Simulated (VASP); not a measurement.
# LiMg2 (P-62m) in VASP: a series of runs

Runs on LiMg2. Level: PBEsol. Tasks: single point.

Everything below comes from runs of VASP 6.6.1. Logs are shortened: lines on timing, memory, paths and dates and some standing lists are left out, and cuts for length are marked.

## 1. The cell of the first run

It takes space group P-62m (No. 189, hexagonal). The conventional cell has a = 5.504 Å, b = 5.504 Å, c = 5.130 Å, α = 90.00°, β = 90.00°, γ = 120.00°. Within 4.1 Å of Li (site symmetry -6) lie 9 Mg at 3.15 to 3.18 Å and 3 Li at 3.18 Å. Mg (site symmetry m2m) has 4 Li at 3.15 Å and 8 Mg at 3.15 to 3.23 Å within 4.1 Å. Mg (site symmetry -62m) has 6 Mg at 3.17 Å and 6 Li at 3.18 Å within 4.2 Å.

## 2. Single point, PBEsol

INCAR

```
SYSTEM = LiMg2
PREC     = Accurate       ! precision mode
ENCUT    = 520            ! plane-wave cutoff, eV
EDIFF    = 1E-6           ! SCF threshold, eV
ISMEAR   = 0              ! smearing method
SIGMA    = 0.15           ! smearing width, eV
LREAL    = .False.        ! projectors in reciprocal space
LASPH    = .True.         ! aspherical terms in the spheres
NELM     = 100            ! most SCF steps
ALGO     = Normal         ! electronic algorithm
ISIF     = 2              ! what is computed and relaxed
LWAVE    = .False.        ! write WAVECAR
LCHARG   = .False.        ! write CHGCAR
GGA      = PS             ! functional
NBANDS   = 16             ! bands
```

KPOINTS

```
Automatic mesh
0
Gamma
  5 5 5
  0 0 0
```

POSCAR

```
LiMg2
1.0
    5.5037822066      0.0000000000      0.0000000000
   -2.7518911033      4.7664151088      0.0000000000
    0.0000000000      0.0000000000      5.1295948714
Li Mg
2 4
Direct
    0.6666666667      0.3333333333      0.5000000000
    0.3333333333      0.6666666667      0.5000000000
    0.6614560000      0.0000000000      0.0000000000
    0.3385440000      0.3385440000      0.0000000000
    0.0000000000      0.6614560000      0.0000000000
    0.0000000000      0.0000000000      0.5000000000
```

Potentials or basis: VASP PAW PBE potentials, release 64 (Li_sv, Mg).

Run with:

```bash
> cat potpaw_PBE.64/Li_sv/POTCAR potpaw_PBE.64/Mg/POTCAR > POTCAR
> mpirun -np 1 vasp_std > vasp.out
```

OUTCAR:

```text
SYSTEM = LiMg2
   PREC = Accurate
   ENCUT = 520
   EDIFF = 1E-6
   ISMEAR = 0
   LREAL = .False.
   LASPH = .True.
   NELM = 100
   ISIF = 2
   GGA = PS

 ion  position               nearest neighbor table
   1  0.667  0.333  0.500-
   2  0.333  0.667  0.500-
   3  0.661  0.000  0.000-   5 3.15   4 3.15   4 3.15   5 3.15   6 3.17   6 3.17   4 3.23   5 3.23

   4  0.339  0.339  0.000-   3 3.15   3 3.15   5 3.15   5 3.15   6 3.17   6 3.17   5 3.23   3 3.23

   5  0.000  0.661  0.000-   3 3.15   3 3.15   4 3.15   4 3.15   6 3.17   6 3.17   4 3.23   3 3.23

   6  0.000  0.000  0.500-   4 3.17   5 3.17   4 3.17   5 3.17   3 3.17   3 3.17

  LATTYP: Found a hexagonal cell.
 ALAT       =     5.5037822066
 C/A-ratio  =     0.9320126922

  Lattice vectors:

 A1 = (   5.5037822066,   0.0000000000,   0.0000000000)
 A2 = (  -2.7518911033,   4.7664151088,   0.0000000000)
 A3 = (   0.0000000000,   0.0000000000,   5.1295948714)

Analysis of symmetry for initial positions (statically):
=====================================================================
 Subroutine PRICEL returns:
 Original cell was already a primitive cell.

 Routine SETGRP: Setting up the symmetry group for a
 hexagonal supercell.

 Subroutine GETGRP returns: Found 12 space group operations
 (whereof 12 operations were pure point group operations)
 out of a pool of 24 trial point group operations.

The static configuration has the point symmetry D_3h.

Analysis of symmetry for dynamics (positions and initial velocities):
=====================================================================
 Subroutine PRICEL returns:
 Original cell was already a primitive cell.

 Routine SETGRP: Setting up the symmetry group for a
 hexagonal supercell.

 Subroutine GETGRP returns: Found 12 space group operations
 (whereof 12 operations were pure point group operations)
 out of a pool of 24 trial point group operations.

The dynamic configuration has the point symmetry D_3h.

 Subroutine INISYM returns: Found 12 space group operations
 (whereof 12 operations are pure point group operations),
 and found     1 'primitive' translations

----------------------------------------------------------------------------------------

                                     Primitive cell

  volume of cell :     134.5663

  direct lattice vectors                    reciprocal lattice vectors
     5.503782207  0.000000000  0.000000000     0.181693236  0.104900641  0.000000000
    -2.751891103  4.766415109  0.000000000     0.000000000  0.209801282  0.000000000
     0.000000000  0.000000000  5.129594871     0.000000000  0.000000000  0.194947169

  length of vectors
     5.503782207  5.503782121  5.129594871     0.209801279  0.209801282  0.194947169

  position of ions in fractional coordinates (direct lattice)
     0.666666667  0.333333333  0.500000000
     0.333333333  0.666666667  0.500000000
     0.661456000  0.000000000  0.000000000
     0.338544000  0.338544000  0.000000000
     1.000000000  0.661456000  0.000000000
     0.000000000  0.000000000  0.500000000

  ion indices of the primitive-cell ions
   primitive index   ion index
                 1           1
                 2           2
                 3           3
                 4           4
                 5           5
                 6           6

----------------------------------------------------------------------------------------

 KPOINTS: Automatic mesh

Automatic generation of k-mesh.
 Grid dimensions read from file:
 generate k-points for:    5    5    5

 Generating k-lattice:

  Cartesian coordinates                     Fractional coordinates (reciprocal lattice)
     0.036338647  0.020980128  0.000000000     0.200000000  0.000000000  0.000000000
     0.000000000  0.041960256  0.000000000     0.000000000  0.200000000  0.000000000
     0.000000000  0.000000000  0.038989434     0.000000000  0.000000000  0.200000000

  Length of vectors
     0.041960256  0.041960256  0.038989434

  Shift w.r.t. Gamma in fractional coordinates (k-lattice)
     0.000000000  0.000000000  0.000000000

 Subroutine IBZKPT returns following result:
 ===========================================

 Found     15 irreducible k-points:

 Following reciprocal coordinates:
            Coordinates               Weight
  0.000000  0.000000  0.000000      1.000000
  0.200000  0.000000  0.000000      6.000000
  0.400000 -0.000000  0.000000      6.000000
  0.200000  0.200000  0.000000      6.000000
  0.400000  0.200000  0.000000      6.000000
  0.000000  0.000000  0.200000      2.000000
  0.200000  0.000000  0.200000     12.000000
  0.400000 -0.000000  0.200000     12.000000
  0.200000  0.200000  0.200000     12.000000
  0.400000  0.200000  0.200000     12.000000
  0.000000  0.000000  0.400000      2.000000
  0.200000  0.000000  0.400000     12.000000
  0.400000 -0.000000  0.400000     12.000000
  0.200000  0.200000  0.400000     12.000000
  0.400000  0.200000  0.400000     12.000000
   k-points           NKPTS =     15   k-points in BZ     NKDIM =     15   number of bands    NBANDS=     16
   number of dos      NEDOS =    301   number of ions     NIONS =      6
   total plane-waves  NPLWV =  70560
   dimension x,y,z NGX =    42 NGY =   42 NGZ =   40
   dimension x,y,z NGXF=    84 NGYF=   84 NGZF=   80
   ions per type =               2   4
   NGX,Y,Z   is equivalent  to a cutoff of  12.69, 12.69, 12.96 a.u.
   NGXF,Y,Z  is equivalent  to a cutoff of  25.37, 25.37, 25.93 a.u.
 SYSTEM =  LiMg2
   PREC   = accura    normal or accurate (medium, high low for compatibility)
   ISTART =      0    job   : 0-new  1-cont  2-samecut
   ICHARG =      2    charge: 1-file 2-atom 10-const
   ISPIN  =      1    spin polarized calculation?
   LNONCOLLINEAR =      F non collinear calculations
   LSORBIT =      F    spin-orbit coupling
   LASPH  =      T    aspherical Exc in radial PAW
   ENCUT  =  520.0 eV  38.22 Ry    6.18 a.u.  10.23 10.23  9.54*2*pi/ulx,y,z
   NELM   =    100;   NELMIN=  2; NELMDL= -5     # of ELM steps
   EDIFF  = 0.1E-05   stopping-criterion for ELM
   LREAL  =      F    real-space projection
   EDIFFG = 0.1E-04   stopping-criterion for IOM
   NSW    =      0    number of steps for IOM
   IBRION =     -1    ionic relax: 0-MD 1-quasi-New 2-CG
   NFREE  =      0    steps in history (QN), initial steepest desc. (CG)
   ISIF   =      2    stress and relaxation
   ISYM   =      2    0-nonsym 1-usesym 2-fastsym
   POTIM  = 0.5000    time-step for ionic-motion
   TEBEG  =    0.0;   TEEND  =   0.0 temperature during run
   PSTRESS=    0.0 pullay stress
   NELECT =      14.0000    total number of electrons
   NUPDOWN=      -1.0000    fix difference up-down
   EMIN   =  10.00;   EMAX   =-10.00  energy-range for DOS
   EFERMI =   0.00;   METHOD = LEGACY
   ISMEAR =     0;   SIGMA  =   0.15  broadening in eV -4-tet -1-fermi 0-gaus
   EFERMI_NEDOS =   21; number of points for ismear=-14 and -15
   IALGO  =     38    algorithm
   IMIX   =      4    mixing-type and parameters
     AMIX     =   0.40;   BMIX     =  1.00
     AMIX_MAG =   1.60;   BMIX_MAG =  1.00
  volume/ion in A,a.u.               =      22.43       151.35
  Fermi-wavevector in a.u.,A,eV,Ry     =   0.769967  1.455027  8.066203  0.592849
  Thomas-Fermi vector in A             =   1.871070
   LORBIT       =      0    0 simple, 1 ext, 2 COOP (PROOUT), +10 PAW based schemes
   GGA     = PS    functional components
   LHFCALC =     F    Hartree Fock is set to
   AEXX    =    0.0000 exact exchange contribution
   IVDW    =     0    specifies the selected vdW correction
   LEPSILON=     F    determine dielectric tensor
   LRPA    =     F    only Hartree local field effects (RPA)
 non-spin polarized calculation
 Gauss-broadening in eV      SIGMA  =   0.15
  energy-cutoff  :      520.00
  volume of cell :      134.57
 maximum number of plane-waves:      3643
 NGX is ok and might be reduce to    42
   NGX = 21   NGY = 21   NGZ = 19

 number of electron      14.0000000 magnetization

 Free energy of the ion-electron system (eV)
  ---------------------------------------------------
  ext. energy  EPLUGINS =         0.00000000
  ---------------------------------------------------
  free energy    TOTEN  =       -11.03162441 eV

  energy without entropy =      -11.00693699  energy(sigma->0) =      -11.01928070

 E-fermi :   1.7960     XC(G=0):  -8.0405

 val. band max:        1.7700178591   @ k =   0.0000   0.0000   0.0000
 cond. band min:       1.8023219418   @ k =   0.2000   0.0000   0.4000
 fundamental gap:      0.0323040827
 Fermi energy:         1.7960156937

 k-point     1 :       0.0000    0.0000    0.0000
  band No.  band energies     occupation
      1     -43.9328      2.00000
      2     -43.9266      2.00000
      3      -4.1931      2.00000
      4       0.7795      2.00000
      5       1.4477      1.99898
      6       1.7700      1.19363
[... 8 lines left out ...]
     15       6.8541      0.00000
     16       6.8689      0.00000

 k-point     2 :       0.2000    0.0000    0.0000
  band No.  band energies     occupation
      1     -43.9323      2.00000
      2     -43.9272      2.00000
      3      -3.9459      2.00000
      4      -0.2214      2.00000
      5       0.8861      2.00000
      6       1.0260      2.00000
[... 8 lines left out ...]
     15       6.3093      0.00000
     16       6.4227      0.00000

 k-point     3 :       0.4000   -0.0000    0.0000
  band No.  band energies     occupation
      1     -43.9312      2.00000
      2     -43.9284      2.00000
      3      -3.2325      2.00000
      4      -1.8701      2.00000
      5       0.3822      2.00000
      6       0.7442      2.00000
[... 8 lines left out ...]
     15       6.2759      0.00000
     16       6.8941      0.00000

 k-point     4 :       0.2000    0.2000    0.0000
  band No.  band energies     occupation
      1     -43.9314      2.00000
      2     -43.9281      2.00000
      3      -3.4607      2.00000
      4      -1.0893      2.00000
      5      -0.7070      2.00000
      6       1.5180      1.99124
[... 8 lines left out ...]
     15       6.7569      0.00000
     16       7.6088      0.00000

 k-point     5 :       0.4000    0.2000    0.0000
  band No.  band energies     occupation
      1     -43.9304      2.00000
      2     -43.9291      2.00000
      3      -2.7345      2.00000
      4      -2.1446      2.00000
      5      -1.0945      2.00000
      6       2.3615      0.00000
[... 8 lines left out ...]
     15       7.5185      0.00000
     16       8.2501      0.00000

 k-point     6 :       0.0000    0.0000    0.2000
  band No.  band energies     occupation
      1     -43.9328      2.00000
      2     -43.9267      2.00000
      3      -4.0060      2.00000
      4      -0.6049      2.00000
      5       1.9780      0.08615
      6       1.9780      0.08615
[... 8 lines left out ...]
     15       5.7158      0.00000
     16       5.7169      0.00000
[... 96 lines left out ...]
 k-point    12 :       0.2000    0.0000    0.4000
  band No.  band energies     occupation
      1     -43.9323      2.00000
      2     -43.9272      2.00000
      3      -3.2758      2.00000
      4      -1.6606      2.00000
      5       0.5272      2.00000
      6       1.5387      1.98475
[... 8 lines left out ...]
     15       6.2637      0.00000
     16       6.5912      0.00000

 k-point    13 :       0.4000   -0.0000    0.4000
  band No.  band energies     occupation
      1     -43.9311      2.00000
      2     -43.9284      2.00000
      3      -2.5170      2.00000
      4      -1.3114      2.00000
      5      -0.9483      2.00000
      6       0.4053      2.00000
[... 8 lines left out ...]
     15       7.7036      0.00000
     16       8.3579      0.00000

 k-point    14 :       0.2000    0.2000    0.4000
  band No.  band energies     occupation
      1     -43.9314      2.00000
      2     -43.9281      2.00000
      3      -2.7660      2.00000
      4      -1.2758      2.00000
      5      -0.2629      2.00000
      6      -0.1004      2.00000
[... 8 lines left out ...]
     15       7.4398      0.00000
     16       8.1768      0.00000

 k-point    15 :       0.4000    0.2000    0.4000
  band No.  band energies     occupation
      1     -43.9304      2.00000
      2     -43.9291      2.00000
      3      -1.9033      2.00000
      4      -1.6034      2.00000
      5      -0.7374      2.00000
      6      -0.3622      2.00000
[... 8 lines left out ...]
     15       8.0801      0.00000
     16       8.1507      0.00000

------------------------ aborting loop because EDIFF is reached ----------------------------------------

  FORCE on cell =-STRESS in cart. coord.  units (eV):
  Direction    XX          YY          ZZ          XY          YZ          ZX
  --------------------------------------------------------------------------------------
  -------------------------------------------------------------------------------------
  Total       -1.0951454     -1.0951453     -1.3544347      0.0000000      0.0000000      0.0000000
  in kB      -13.0390571    -13.0390565    -16.1262163      0.0000000      0.0000000      0.0000000
  external PRESSURE =     -14.0681100 kB  Pullay stress =       0.0000000 kB

 VOLUME and BASIS-vectors are now :
 -----------------------------------------------------------------------------
  energy-cutoff  :      520.00
  volume of cell :      134.57
      direct lattice vectors                 reciprocal lattice vectors
     5.503782207  0.000000000  0.000000000     0.181693236  0.104900641  0.000000000
    -2.751891103  4.766415109  0.000000000     0.000000000  0.209801282  0.000000000
     0.000000000  0.000000000  5.129594871     0.000000000  0.000000000  0.194947169

 POSITION                                       TOTAL-FORCE (eV/Angst)
 -----------------------------------------------------------------------------------
      2.75189      1.58881      2.56480        -0.000000     -0.000000      0.000000
     -0.00000      3.17761      2.56480        -0.000000      0.000000      0.000000
      3.64051      0.00000      0.00000        -0.010938      0.000000      0.000000
      0.93164      1.61364      0.00000         0.005469      0.009473      0.000000
     -1.82025      3.15277      0.00000         0.005469     -0.009473      0.000000
      0.00000      0.00000      2.56480        -0.000000      0.000000      0.000000
 -----------------------------------------------------------------------------------
    total drift:                               -0.000000      0.000000     -0.000000

  FREE ENERGIE OF THE ION-ELECTRON SYSTEM (eV)
  ---------------------------------------------------
  free  energy   TOTEN  =       -11.0316244107 eV

  energy  without entropy=      -11.0069369915  energy(sigma->0) =      -11.01928070
```

Wall time 54 s (1 thread of Intel Xeon Platinum 8259CL at 2.50GHz (Skylake/Cascade Lake), shared host); peak memory 0.25 GiB.

Results:

- Free energy: -11.0316 eV
- Largest force: 0.011 eV/Å
- Band gap on the k mesh: zero (bands 7 and 8 overlap by 1.53 eV)

Forces on the atoms (eV/Å):
```
Li   0.000  0.000  0.000
Li   0.000  0.000  0.000
Mg  -0.011  0.000  0.000
Mg   0.005  0.009  0.000
Mg   0.005 -0.009  0.000
Mg   0.000  0.000  0.000
```

Caveat: the cutoff is under 1.25 times the usual one of these potentials, so pressure, stress and relaxed cells hold a basis-set (Pulay) error; the PAW data sets were made with another functional, which shifts forces and pressure a little.

[end of part 1 of 2]

The gap in the log of VASP goes by the Fermi energy; the results here count the filled bands.